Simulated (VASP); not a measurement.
# BPd2 (Pnnm) in VASP: a series of runs

The runs below take BPd2 through single point, with PBEsol.

Everything below comes from runs of VASP 6.6.1. Logs are shortened: lines on timing, memory, paths and dates and some standing lists are left out, and cuts for length are marked.

### 1 The structure

It takes space group Pnnm (No. 58, orthorhombic). Conventional cell: a = 4.612 Å, b = 5.040 Å, c = 3.057 Å, α = 90.00°, β = 90.00°, γ = 90.00°. B (site symmetry 2/m) has 6 Pd at 2.07 to 2.09 Å as nearest neighbours. Pd (site symmetry m) has 3 B at 2.07 to 2.09 Å as nearest neighbours.

### 2 Single point, PBEsol

Input file INCAR:

```
SYSTEM = BPd2
PREC = Accurate
ENCUT = 520
EDIFF = 1E-6
ISMEAR = -1
SIGMA = 0.1
LREAL = .FALSE.
LASPH = .TRUE.
NELM = 60
ALGO = Normal
ISIF = 2
LWAVE = .FALSE.
LCHARG = .TRUE.
GGA = PS
LELF = .TRUE.
LVHAR = .TRUE.
NBANDS = 32
```

Input file KPOINTS:

```
Automatic mesh
0
G
  5 5 7
  0 0 0
```

Input file POSCAR:

```
BPd2
1.0
    4.6122626006      0.0000000000      0.0000000000
    0.0000000000      5.0401832089      0.0000000000
    0.0000000000      0.0000000000      3.0568847314
B Pd
2 4
Direct
    0.0000000000      0.0000000000      0.0000000000
    0.5000000000      0.5000000000      0.5000000000
    0.2500000000      0.3448900000      0.0000000000
    0.7500000000      0.6551100000      0.0000000000
    0.7500000000      0.1551100000      0.5000000000
    0.2500000000      0.8448900000      0.5000000000
```

Potentials or basis: VASP PAW PBE potentials, release 64 (B, Pd).

The run is started by

```console
cat potpaw_PBE.64/B/POTCAR potpaw_PBE.64/Pd/POTCAR > POTCAR
mpirun -np 1 vasp_std > vasp.out
```

OUTCAR:

```text
SYSTEM = BPd2
   PREC = Accurate
   ENCUT = 520
   EDIFF = 1E-6
   ISMEAR = -1
   LREAL = .FALSE.
   LASPH = .TRUE.
   NELM = 60
   ISIF = 2
   GGA = PS

 ion  position               nearest neighbor table
   1  0.000  0.000  0.000-   5 2.07   6 2.07   5 2.07   6 2.07   3 2.09   4 2.09
   2  0.500  0.500  0.500-   3 2.07   4 2.07   3 2.07   4 2.07   5 2.09   6 2.09
   3  0.250  0.345  0.000-   2 2.07   2 2.07   1 2.09   4 2.79   4 2.79   5 2.93   5 2.93   5 2.93
                             5 2.93   6 2.95   6 2.95   6 2.95   6 2.95
   4  0.750  0.655  0.000-   2 2.07   2 2.07   1 2.09   3 2.79   3 2.79   6 2.93   6 2.93   6 2.93
                             6 2.93   5 2.95   5 2.95   5 2.95   5 2.95
   5  0.750  0.155  0.500-   1 2.07   1 2.07   2 2.09   6 2.79   6 2.79   3 2.93   3 2.93   3 2.93
                             3 2.93   4 2.95   4 2.95   4 2.95   4 2.95
   6  0.250  0.845  0.500-   1 2.07   1 2.07   2 2.09   5 2.79   5 2.79   4 2.93   4 2.93   4 2.93
                             4 2.93   3 2.95   3 2.95   3 2.95   3 2.95

  LATTYP: Found a simple orthorhombic cell.
 ALAT       =     3.0568847314
 B/A-ratio  =     1.5088114227
 C/A-ratio  =     1.6487972730

  Lattice vectors:

 A1 = (   0.0000000000,   0.0000000000,   3.0568847314)
 A2 = (   4.6122626006,   0.0000000000,   0.0000000000)
 A3 = (   0.0000000000,   5.0401832089,   0.0000000000)

Analysis of symmetry for initial positions (statically):
=====================================================================
 Subroutine PRICEL returns:
 Original cell was already a primitive cell.

 Routine SETGRP: Setting up the symmetry group for a
 simple orthorhombic supercell.

 Subroutine GETGRP returns: Found  8 space group operations
 (whereof  4 operations were pure point group operations)
 out of a pool of  8 trial point group operations.

The static configuration has the point symmetry C_2h.
 The point group associated with its full space group is D_2h.

Analysis of symmetry for dynamics (positions and initial velocities):
=====================================================================
 Subroutine PRICEL returns:
 Original cell was already a primitive cell.

 Routine SETGRP: Setting up the symmetry group for a
 simple orthorhombic supercell.

 Subroutine GETGRP returns: Found  8 space group operations
 (whereof  4 operations were pure point group operations)
 out of a pool of  8 trial point group operations.

The dynamic configuration has the point symmetry C_2h.
 The point group associated with its full space group is D_2h.
[... 105 lines left out ...]
   ENCUT  =  520.0 eV  38.22 Ry    6.18 a.u.   8.58  9.37  5.68*2*pi/ulx,y,z
   NELM   =     60;   NELMIN=  2; NELMDL= -5     # of ELM steps
   EDIFF  = 0.1E-05   stopping-criterion for ELM
   LREAL  =      F    real-space projection
   EDIFFG = 0.1E-04   stopping-criterion for IOM
   NSW    =      0    number of steps for IOM
   IBRION =     -1    ionic relax: 0-MD 1-quasi-New 2-CG
   NFREE  =      0    steps in history (QN), initial steepest desc. (CG)
   ISIF   =      2    stress and relaxation
   ISYM   =      2    0-nonsym 1-usesym 2-fastsym
   POTIM  = 0.5000    time-step for ionic-motion
   TEBEG  =    0.0;   TEEND  =   0.0 temperature during run
   PSTRESS=    0.0 pullay stress
   NELECT =      46.0000    total number of electrons
   NUPDOWN=      -1.0000    fix difference up-down
   EMIN   =  10.00;   EMAX   =-10.00  energy-range for DOS
   EFERMI =   0.00;   METHOD = LEGACY
   ISMEAR =    -1;   SIGMA  =   0.10  broadening in eV -4-tet -1-fermi 0-gaus
   EFERMI_NEDOS =   21; number of points for ismear=-14 and -15
   IALGO  =     38    algorithm
   IMIX   =      4    mixing-type and parameters
     AMIX     =   0.40;   BMIX     =  1.00
     AMIX_MAG =   1.60;   BMIX_MAG =  1.00
  volume/ion in A,a.u.               =      11.84        79.93
  Fermi-wavevector in a.u.,A,eV,Ry     =   1.416166  2.676167 27.286857  2.005527
  Thomas-Fermi vector in A             =   2.537529
   LORBIT       =      0    0 simple, 1 ext, 2 COOP (PROOUT), +10 PAW based schemes
   GGA     = PS    functional components
   LHFCALC =     F    Hartree Fock is set to
   AEXX    =    0.0000 exact exchange contribution
   IVDW    =     0    specifies the selected vdW correction
   LEPSILON=     F    determine dielectric tensor
   LRPA    =     F    only Hartree local field effects (RPA)
 non-spin polarized calculation
  energy-cutoff  :      520.00
  volume of cell :       71.06
 maximum number of plane-waves:      1934
 NGX is ok and might be reduce to    36
   NGX = 17   NGY = 19   NGZ = 11

 number of electron      46.0000002 magnetization

 Free energy of the ion-electron system (eV)
  ---------------------------------------------------
  ext. energy  EPLUGINS =         0.00000000
  ---------------------------------------------------
  free energy    TOTEN  =       -39.59746369 eV

  energy without entropy =      -39.55321368  energy(sigma->0) =      -39.57533868

 E-fermi :  10.2130     XC(G=0): -13.2197

 val. band max:       10.1718556815   @ k =   0.4000   0.2000   0.4286
 cond. band min:      10.2653331054   @ k =   0.2000   0.2000   0.4286
 fundamental gap:      0.0934774239
 Fermi energy:        10.2130031199

 k-point     1 :       0.0000    0.0000    0.0000
  band No.  band energies     occupation
      1      -0.9795      2.00000
      2       1.9256      2.00000
      3       2.9343      2.00000
      4       3.4233      2.00000
      5       3.7507      2.00000
      6       4.4819      2.00000
[... 829 lines left out ...]
     31      18.9938      0.00000
     32      19.3537      0.00000

 [... further k-points ...]
[... 5 lines left out ...]
  --------------------------------------------------------------------------------------
  -------------------------------------------------------------------------------------
  Total        4.8318252      4.6549447      5.1869789      0.0000000      0.0000000      0.0000000
  in kB      108.9387497    104.9507852    116.9460746      0.0000000      0.0000000      0.0000000
  external PRESSURE =     110.2785365 kB  Pullay stress =       0.0000000 kB

 VOLUME and BASIS-vectors are now :
 -----------------------------------------------------------------------------
  energy-cutoff  :      520.00
  volume of cell :       71.06
      direct lattice vectors                 reciprocal lattice vectors
     4.612262601  0.000000000  0.000000000     0.216813327  0.000000000  0.000000000
     0.000000000  5.040183209  0.000000000     0.000000000  0.198405486  0.000000000
     0.000000000  0.000000000  3.056884731     0.000000000  0.000000000  0.327130425

 POSITION                                       TOTAL-FORCE (eV/Angst)
 -----------------------------------------------------------------------------------
      0.00000      0.00000      0.00000         0.000000     -0.000000      0.000000
      2.30613      2.52009      1.52844         0.000000     -0.000000      0.000000
      1.15307      1.73831      0.00000        -0.111594     -0.015594     -0.000000
      3.45920      3.30187      0.00000         0.111594      0.015594      0.000000
      3.45920      0.78178      1.52844        -0.111594      0.015594     -0.000000
      1.15307      4.25840      1.52844         0.111594     -0.015594      0.000000
 -----------------------------------------------------------------------------------
    total drift:                                0.000000      0.000000      0.000000

  FREE ENERGIE OF THE ION-ELECTRON SYSTEM (eV)
  ---------------------------------------------------
  free  energy   TOTEN  =       -39.5974636914 eV

  energy  without entropy=      -39.5532136778  energy(sigma->0) =      -39.57533868
```

OSZICAR:

```text
N       E                     dE             d eps       ncg     rms          rms(c)
DAV:   1     0.291424074886E+03    0.29142E+03   -0.23630E+04  2304   0.143E+03
DAV:   2    -0.340975642732E+02   -0.32552E+03   -0.30551E+03  2520   0.325E+02
DAV:   3    -0.440289108601E+02   -0.99313E+01   -0.97838E+01  2752   0.609E+01
DAV:   4    -0.441128001173E+02   -0.83889E-01   -0.83870E-01  2560   0.556E+00
DAV:   5    -0.441140617903E+02   -0.12617E-02   -0.12617E-02  2816   0.713E-01    0.286E+01
DAV:   6    -0.398527288422E+02    0.42613E+01   -0.15650E+01  2616   0.316E+01    0.778E+00
DAV:   7    -0.396573691810E+02    0.19536E+00   -0.16884E+00  2488   0.104E+01    0.610E+00
DAV:   8    -0.396026456570E+02    0.54724E-01   -0.51098E-02  2664   0.128E+00    0.928E-01
DAV:   9    -0.395974049872E+02    0.52407E-02   -0.14247E-02  2696   0.965E-01    0.120E-01
DAV:  10    -0.395974852968E+02   -0.80310E-04   -0.79317E-04  2632   0.177E-01    0.663E-02
DAV:  11    -0.395974648604E+02    0.20436E-04   -0.16103E-05  2824   0.242E-02    0.104E-02
DAV:  12    -0.395974635156E+02    0.13447E-05   -0.13147E-06  1776   0.626E-03    0.303E-03
DAV:  13    -0.395974636914E+02   -0.17577E-06   -0.16435E-07  1576   0.260E-03
   1 F= -.39597464E+02 E0= -.39575339E+02  d E =-.442500E-01
```

Run time: 29 s. Hardware: 1 thread of Intel Xeon 6975P-C (Granite Rapids), shared host; peak memory 0.22 GiB.

What came out:

```yaml
Free_energy: -39.5975 eV
Pressure: 11.0 GPa
Largest_force: 0.113 eV/Å
Band_gap_on_the_k_mesh: none (metal or under the smearing width)
```

Forces in eV/Å, atoms in the order of the input:
```
B    0.000  0.000  0.000
B    0.000  0.000  0.000
Pd  -0.112 -0.016  0.000
Pd   0.112  0.016  0.000
Pd  -0.112  0.016  0.000
Pd   0.112 -0.016  0.000
```

Caveat: the PAW data sets were made with another functional, which shifts forces and pressure a little.

### 3 Single point, PBEsol

This run uses another cell than the first one, of 12.22 Å³/atom, 1.032 times its volume.

Input file INCAR:

```
SYSTEM = BPd2
ALGO = Normal
EDIFF = 1E-7
ENCUT = 520
GGA = PS
ISIF = 2
ISMEAR = -1
LASPH = .True.
LCHARG = .False.
LREAL = .False.
LWAVE = .False.
NBANDS = 32
NELM = 60
PREC = Accurate
SIGMA = 0.1
```

Input file KPOINTS:

```
k-points
0
Gamma
  5 5 7
  0 0 0
```

POSCAR: that of step 2 with these lines changed.

```diff
@@ -2,5 +2,5 @@
 1.0
-    4.6122626006      0.0000000000      0.0000000000
-    0.0000000000      5.0401832089      0.0000000000
-    0.0000000000      0.0000000000      3.0568847314
+    4.6603104606      0.0000000000      0.0000000000
+    0.0000000000      5.0926888961      0.0000000000
+    0.0000000000      0.0000000000      3.0887295725
 B Pd
```

Potentials or basis: VASP PAW PBE potentials, release 64 (B, Pd).

The run is started by

```console
cat potpaw_PBE.64/B/POTCAR potpaw_PBE.64/Pd/POTCAR > POTCAR
mpirun -np 1 vasp_std > vasp.out
```

It took 35 s on 1 thread of Intel Xeon 6975P-C (Granite Rapids), shared host; peak memory 0.2 GiB.

It converged, with:

```yaml
Free_energy: -39.6976 eV
Pressure: 3.3 GPa
Largest_force: 0.012 eV/Å
Band_gap_on_the_k_mesh: none (metal or under the smearing width)
```

Forces on the atoms (eV/Å):
```
B    0.000  0.000  0.000
B    0.000  0.000  0.000
Pd   0.009  0.007  0.000
Pd  -0.009 -0.007  0.000
Pd   0.009 -0.007  0.000
Pd  -0.009  0.007  0.000
```

Stress tensor (GPa, compression positive):
```
3.10 0.00 0.00
0.00 2.89 0.00
0.00 0.00 3.88
```

Levels at points of the mesh, in eV from the Fermi level:
| k point | band 21 | band 22 | band 23 | band 24 | band 25 | band 26 |
| --- | --- | --- | --- | --- | --- | --- |
| (0.00, 0.00, 0.00) | -1.74 | -1.57 | -0.15 | 0.70 | 1.62 | 2.72 |

Caveat: the PAW data sets were made with another functional, which shifts forces and pressure a little.
